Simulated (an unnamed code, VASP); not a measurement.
# Sr6Mg23 (Fm-3m): VASP beside the unnamed code

Wanted: the spread between two codes on one cell, functional and k mesh. The structure shown is the start of the unnamed-code relaxation below; VASP solves that cell, so the two are compared at the walk's first step.

Method: plane waves, with VASP 6.6.1 beside it; PBE, in the unnamed code.

### 1. The starting structure

Symmetry: Fm-3m, No. 225, cubic system. Conventional cell: a = 14.862 Å, b = 14.862 Å, c = 14.862 Å, α = 90.00°, β = 90.00°, γ = 90.00°. Nearest to Sr lie 12 Mg at 3.61 to 3.77 Å. Nearest to Mg lie 8 Mg at 3.15 Å. Nearest to Mg lie 8 Mg at 3.04 to 3.24 Å and 4 Sr at 3.77 Å. Nearest to Mg lie 10 Mg at 3.15 to 3.63 Å and 3 Sr at 3.61 Å. Nearest to Mg lie 9 Mg at 3.04 to 3.21 Å and 3 Sr at 3.70 Å. Farther neighbours are not listed.

### 2. The unnamed code: relaxation, PBE

The unnamed code runs on its default PAW (the set named soft_2) files.

The two programs are compared at the cell with which this relaxation starts, whose forces are those of its first step.

input.yaml reads:

```yaml
crystal:
  lattice:
    - [0.0, 7.4310461, 7.4310461]
    - [7.4310461, 0.0, 7.4310461]
    - [7.4310461, 7.4310461, 0.0]
  atoms:
    - { symbol: Sr, position: [0.20678288, 0.20678288, 0.79321712] }
    - { symbol: Sr, position: [0.20678288, 0.79321712, 0.79321712] }
    - { symbol: Sr, position: [0.79321712, 0.20678288, 0.20678288] }
    - { symbol: Sr, position: [0.20678288, 0.79321712, 0.20678288] }
    - { symbol: Sr, position: [0.79321712, 0.20678288, 0.79321712] }
    - { symbol: Sr, position: [0.79321712, 0.79321712, 0.20678288] }
    - { symbol: Mg, position: [0.5, 0.5, 0.5] }
    - { symbol: Mg, position: [0.5, 0.5, 0.0] }
    - { symbol: Mg, position: [0.0, 0.5, 0.5] }
    - { symbol: Mg, position: [0.5, 0.0, 0.0] }
    - { symbol: Mg, position: [0.0, 0.0, 0.5] }
    - { symbol: Mg, position: [0.0, 0.5, 0.0] }
    - { symbol: Mg, position: [0.5, 0.0, 0.5] }
    - { symbol: Mg, position: [0.62222633, 0.13332101, 0.62222633] }
    - { symbol: Mg, position: [0.37777367, 0.37777367, 0.86667899] }
    - { symbol: Mg, position: [0.86667899, 0.37777367, 0.37777367] }
    - { symbol: Mg, position: [0.37777367, 0.37777367, 0.37777367] }
    - { symbol: Mg, position: [0.13332101, 0.62222633, 0.62222633] }
    - { symbol: Mg, position: [0.62222633, 0.62222633, 0.62222633] }
    - { symbol: Mg, position: [0.62222633, 0.62222633, 0.13332101] }
    - { symbol: Mg, position: [0.37777367, 0.86667899, 0.37777367] }
    - { symbol: Mg, position: [0.8254454, 0.5236638, 0.8254454] }
    - { symbol: Mg, position: [0.1745546, 0.1745546, 0.4763362] }
    - { symbol: Mg, position: [0.4763362, 0.1745546, 0.1745546] }
    - { symbol: Mg, position: [0.1745546, 0.1745546, 0.1745546] }
    - { symbol: Mg, position: [0.5236638, 0.8254454, 0.8254454] }
    - { symbol: Mg, position: [0.8254454, 0.8254454, 0.8254454] }
    - { symbol: Mg, position: [0.8254454, 0.8254454, 0.5236638] }
    - { symbol: Mg, position: [0.1745546, 0.4763362, 0.1745546] }
basis:
  ecutwfc: 420
  xc_grid: 2
hamiltonian:
  xc: pbe
kpoints:
  mp_grid: { grid: [5, 5, 5] }
scf:
  occupations: { method: fermi_dirac, width: 0.05 }
  max_iter: 150
output:
  forces: true
  stress: true
relax:
  f_tol: 0.01
  max_steps: 60
  cell: {}
checkpoint:
  write: "../pbe.run"
  compress: false
  write_wavefunctions: false
  write_every: 100000
```

On the command line:

```sh
$ dft run input.yaml --threads 4 --pin off --max-ram 5652MiB --backend cpu --events-out ev --progress --plain --runs-dir out
```

Numbers of over 12 decimals in the logs are rounded to 6 here.

The program printed:

```text
Engine: dft, aarch64-unknown-linux-gnu
Pseudopotentials: kind: paw
Pseudopotential: Sr, paw, valence charge 10, recommended cutoff 420 eV (normal), Sr.paw
Pseudopotential: Mg, paw, valence charge 10, recommended cutoff 420 eV (normal), Mg.paw
Functional definition: PBE
  parameter kappa = 0.804
  parameter beta = 0.066725
  exchange = pbe_x(kappa = kappa, mu = beta*pi^2/3)
  correlation = pbe_c(beta = beta)
Crystal: 29 atoms, lattice volume = 820.691 Å³
Basis set: ecut = 420 eV, 16145 PW (Γ), exchange–correlation on 144×144×144 points (8 copies of the dense FFT grid, shifted against one another)
Bands: 174, of which v1, the nominal top of the filled ones, is band 145 counted from 1 (144 counted from 0)
Symmetry: 48 space group operations
Space group: Fm-3m (ITA 225), of the structure as read, at distance tolerance 9.4e-5 Å
k-points: 10 of 125
Non-local potential: Sr, projectors of the file, l = 0: 3, l = 1: 2, l = 2: 2
Non-local potential: Mg, projectors of the file, l = 0: 3, l = 1: 2, l = 2: 1
PAW form: soft (Blöchl's): semilocal exchange-correlation on the pseudo side does not see the compensation charge
PAW one-centre angular grid: Sr, 110 points (default); XC on 64 Gauss nodes
PAW one-centre angular grid: Mg, 110 points (default); XC on 64 Gauss nodes
Initial density: superposition of atomic densities (neutral atoms: chi_scale 0, normalization atom), corrected by the library's trained network
Initial wavefunctions: pseudopotential atomic-orbital guess
Functional: x = pbe(κ = 0.804, μ = 0.219515), c = pbe(β = 0.066725)
SCF iter   1: F=—  HF=-65515.156313 eV  |F-HF|=—  |Δ(HF+E_count)|=         —  Δρ=1.23e-3  dr2=7.20e-2  ethr=1.77e-3  ⟨swp⟩=10.0  Hψ=9109  notcnv=0  defer=31
preconditioner: auto → Kerker (q_TF=auto, 2.294 Å⁻¹)  [metal: Δε(μ)=0.008 eV  Ē_g=3.938 eV  σ=0.050 eV  W_gap=0.04  n_scr=168 (ndim 8)  ℏωp=9.9 eV  f_vac=0.000  D(μ)=20.74/eV (n_scr^D=136)]
SCF iter   2: F=—  HF=-65515.157446 eV  |F-HF|=—  |Δ(HF+E_count)|=   1.13e-3  Δρ=8.15e-4  dr2=2.96e-2  ethr=2.48e-5  ⟨swp⟩=2.0  Hψ=2244  notcnv=0  defer=50
SCF iter   3: F=—  HF=-65515.152934 eV  |F-HF|=—  |Δ(HF+E_count)|=   4.51e-3  Δρ=2.08e-4  dr2=1.73e-3  ethr=1.02e-5  ⟨swp⟩=2.0  Hψ=1881  notcnv=0  defer=50
SCF iter   4: F=—  HF=-65515.152595 eV  |F-HF|=—  |Δ(HF+E_count)|=   3.39e-4  Δρ=6.07e-5  dr2=6.87e-5  ethr=5.97e-7  ⟨swp⟩=2.0  Hψ=1887  notcnv=0  defer=50
SCF iter   5: F=—  HF=-65515.152288 eV  |F-HF|=—  |Δ(HF+E_count)|=   3.07e-4  Δρ=2.26e-5  dr2=7.95e-6  ethr=2.37e-8  ⟨swp⟩=2.0  Hψ=3118  notcnv=0  defer=50
SCF iter   6: F=—  HF=-65515.152286 eV  |F-HF|=—  |Δ(HF+E_count)|=   2.83e-6  Δρ=6.87e-6  dr2=9.10e-7  ethr=2.74e-9  ⟨swp⟩=2.0  Hψ=3087  notcnv=0  defer=50
SCF iter   7: F=-65515.152285 eV  HF=-65515.152285 eV  |F-HF|=1.03e-8  |Δ(HF+E_count)|=   1.36e-7  Δρ=1.89e-6  dr2=5.41e-8  ethr=3.45e-11  ⟨swp⟩=4.0  Hψ=6057  notcnv=0
SCF 1 converged in 7 iterations: F = -65515.152285 eV  dr2 = 5.41e-8
  greatest PAW one-centre occupation: 1.000 electrons in one spin orbital (limit 2), on the Mg atom at site 28 (counted from 0), in its partial waves of l = 0
relax step   1: F+E_penalty+E_count = -65515.15228545 eV  Δ(F+E_penalty+E_count) = +0.000e0 eV  max|allowed force component| = 2.797e-2 eV/Å  Δτ_max = 0.0000 Å  P = +0.313 GPa  Ω = 820.691 Å³  (7 SCF iters, dr2 threshold 1.00e-7 eV, accepted)
[...]
relax step   3: F+E_penalty+E_count = -65515.16334875 eV  Δ(F+E_penalty+E_count) = -6.861e-4 eV  max|allowed force component| = 2.371e-3 eV/Å  Δτ_max = 0.0051 Å  P = -0.002 GPa  Ω = 828.966 Å³  energy of the carried Pulay correction = -1.573e-4 eV  (6 SCF iters, dr2 threshold 8.01e-9 eV, accepted)
[...]
relax step   4: F+E_penalty+E_count = -65515.16349232 eV  Δ(F+E_penalty+E_count) = -1.436e-4 eV  max|allowed force component| = 2.354e-3 eV/Å  Δτ_max = 0.0000 Å  P = -0.002 GPa  Ω = 828.966 Å³  stress off target by 2.06e-3 GPa  SCF on the basis re-selected at this cell (its energy is not comparable with the rows above)  (4 SCF iters)
basis re-selected at this cell: Δ(F+E_penalty+E_count) = -1.436e-4 eV, ΔP = -0.000 GPa vs the last step (what re-selecting the basis moved, of the pressure what is left beyond the Pulay correction that the steps carried, after the strain that the cell walked since its last selection, with what the two solves' SCF thresholds leave and, on support functions, any second-order correction that the steps lacked; it is no m [...]
SCF converged after 4 iterations
Free energy (F): -65515.163492 eV
Harris-Foulkes:  -65515.163492 eV  (|F-HF|=2.18e-11)
Internal energy: -65514.997783 eV  (E = F + TS)
E sigma→0 (E₀):  -65515.080638 eV
Entropy (-TS):   -0.165710 eV (-5.714 meV/atom)
Fermi energy:    5.465776 eV
--- Per-component energies (eV) ---
  E_band       = -8992.097915
  E_kinetic    = 3177.242129
  E_local      = -44551.306682  (includes V_loc(G=0)·N_el)
  E_nonlocal   = 3414.942783
  E_hartree    = 15831.977369
  E_xc         = -1683.779207
  E_vxc        = -1802.487794  (∫ρ·V_xc dr)
  E_paw        = -22896.084673  (= ΣΔE_a)
  E_vpaw       = -894.443345  (= ΣTr[D̂ρ^β])
  E_aug_tail   = -0.000076  (compensation charges beyond the density's cutoff)
  E_ewald      = -18807.989426
  E_smearing   = -0.165710  (= −TS)
  E_closure    = 0.000000  (closes the sum)
  Σ components = -65515.163492   (vs F -65515.163492, Δ=0.00e0)
--- Forces (eV/Å), atoms counted from 1 ---
  atom   1  Sr    -0.00000000    -0.00000000    -0.00235352
  atom   2  Sr     0.00235352    -0.00000000    -0.00000000
  atom   3  Sr    -0.00235352     0.00000000     0.00000000
  atom   4  Sr     0.00000000    -0.00235352     0.00000000
  atom   5  Sr    -0.00000000     0.00235352    -0.00000000
  atom   6  Sr     0.00000000     0.00000000     0.00235352
  atom   7  Mg     0.00000000    -0.00000000     0.00000000
  atom   8  Mg     0.00000000    -0.00000000     0.00000000
  atom   9  Mg     0.00000000     0.00000000    -0.00000000
  atom  10  Mg     0.00000000     0.00000000     0.00000000
  atom  11  Mg     0.00000000     0.00000000    -0.00000000
  atom  12  Mg     0.00000000    -0.00000000    -0.00000000
  atom  13  Mg     0.00000000    -0.00000000    -0.00000000
  atom  14  Mg     0.00110914    -0.00110914     0.00110914
  atom  15  Mg    -0.00110914    -0.00110914     0.00110914
  atom  16  Mg     0.00110914    -0.00110914    -0.00110914
  atom  17  Mg     0.00110914     0.00110914     0.00110914
  atom  18  Mg    -0.00110914     0.00110914     0.00110914
  atom  19  Mg    -0.00110914    -0.00110914    -0.00110914
  atom  20  Mg     0.00110914     0.00110914    -0.00110914
  atom  21  Mg    -0.00110914     0.00110914    -0.00110914
  atom  22  Mg     0.00039579    -0.00039579     0.00039579
  atom  23  Mg    -0.00039579    -0.00039579     0.00039579
  atom  24  Mg     0.00039579    -0.00039579    -0.00039579
  atom  25  Mg     0.00039579     0.00039579     0.00039579
  atom  26  Mg    -0.00039579     0.00039579     0.00039579
  atom  27  Mg    -0.00039579    -0.00039579    -0.00039579
  atom  28  Mg     0.00039579     0.00039579    -0.00039579
  atom  29  Mg    -0.00039579     0.00039579    -0.00039579
  max |Σ_I F_I| component: 1.54e-17 eV/Å
--- Stress (GPa, compression-positive) ---
       -0.002056      -0.000000      -0.000000
       -0.000000      -0.002056       0.000000
       -0.000000       0.000000      -0.002056
  P = ⅓ Tr σ = -0.0021 GPa (-0.021 kbar)
--- Relaxed structure (3 steps of the walk, 3 accepted, 1 SCFs on fresh bases) ---
  F+E_penalty+E_count = -65515.16349232 eV   max|allowed force component| = 2.354e-3 eV/Å   (the final SCF, on the basis selected at the relaxed cell)
  cell:  # Å, volume = 828.9656 Å³
    - [0, 7.455936, 7.455936]
    - [7.455936, 0, 7.455936]
    - [7.455936, 7.455936, 0]
  atoms:
    - { symbol: Sr, position: [0.206532, 0.206532, 0.793468] }
    - { symbol: Sr, position: [0.206532, 0.793468, 0.793468] }
    - { symbol: Sr, position: [0.793468, 0.206532, 0.206532] }
    - { symbol: Sr, position: [0.206532, 0.793468, 0.206532] }
    - { symbol: Sr, position: [0.793468, 0.206532, 0.793468] }
    - { symbol: Sr, position: [0.793468, 0.793468, 0.206532] }
    - { symbol: Mg, position: [0.5, 0.5, 0.5] }
    - { symbol: Mg, position: [0.5, 0.5, 0.0] }
    - { symbol: Mg, position: [0.0, 0.5, 0.5] }
    - { symbol: Mg, position: [0.5, 0.0, 0.0] }
    - { symbol: Mg, position: [0, 0, 0.5] }
    - { symbol: Mg, position: [0.0, 0.5, 0.0] }
    - { symbol: Mg, position: [0.5, 0.0, 0.5] }
    - { symbol: Mg, position: [0.621617, 0.135148, 0.621617] }
    - { symbol: Mg, position: [0.378383, 0.378383, 0.864852] }
    - { symbol: Mg, position: [0.864852, 0.378383, 0.378383] }
    - { symbol: Mg, position: [0.378383, 0.378383, 0.378383] }
    - { symbol: Mg, position: [0.135148, 0.621617, 0.621617] }
    - { symbol: Mg, position: [0.621617, 0.621617, 0.621617] }
    - { symbol: Mg, position: [0.621617, 0.621617, 0.135148] }
    - { symbol: Mg, position: [0.378383, 0.864852, 0.378383] }
    - { symbol: Mg, position: [0.825421, 0.523738, 0.825421] }
    - { symbol: Mg, position: [0.174579, 0.174579, 0.476262] }
    - { symbol: Mg, position: [0.476262, 0.174579, 0.174579] }
    - { symbol: Mg, position: [0.174579, 0.174579, 0.174579] }
    - { symbol: Mg, position: [0.523738, 0.825421, 0.825421] }
    - { symbol: Mg, position: [0.825421, 0.825421, 0.825421] }
    - { symbol: Mg, position: [0.825421, 0.825421, 0.523738] }
    - { symbol: Mg, position: [0.174579, 0.476262, 0.174579] }
```

Wall time 2 min (4 threads of Arm Neoverse V1, shared host); peak memory 3 GiB.

(Continued in part 2 of 2.)

[Lines on the potential files, build, host, timing and source positions are cut from VASP's logs without a mark.]

[Logs are printed without paths, hosts, clocks, repeated set-up lines and the standing remarks that a program may print on its own settings, such as how far it seeks lower states.]

[Hosts, paths, dates, database ids (printed as entryN), source tags and the programs' standing remarks are cut or masked in the printed files.]

[VASP runs that did not converge can be left out without a line of their own.]
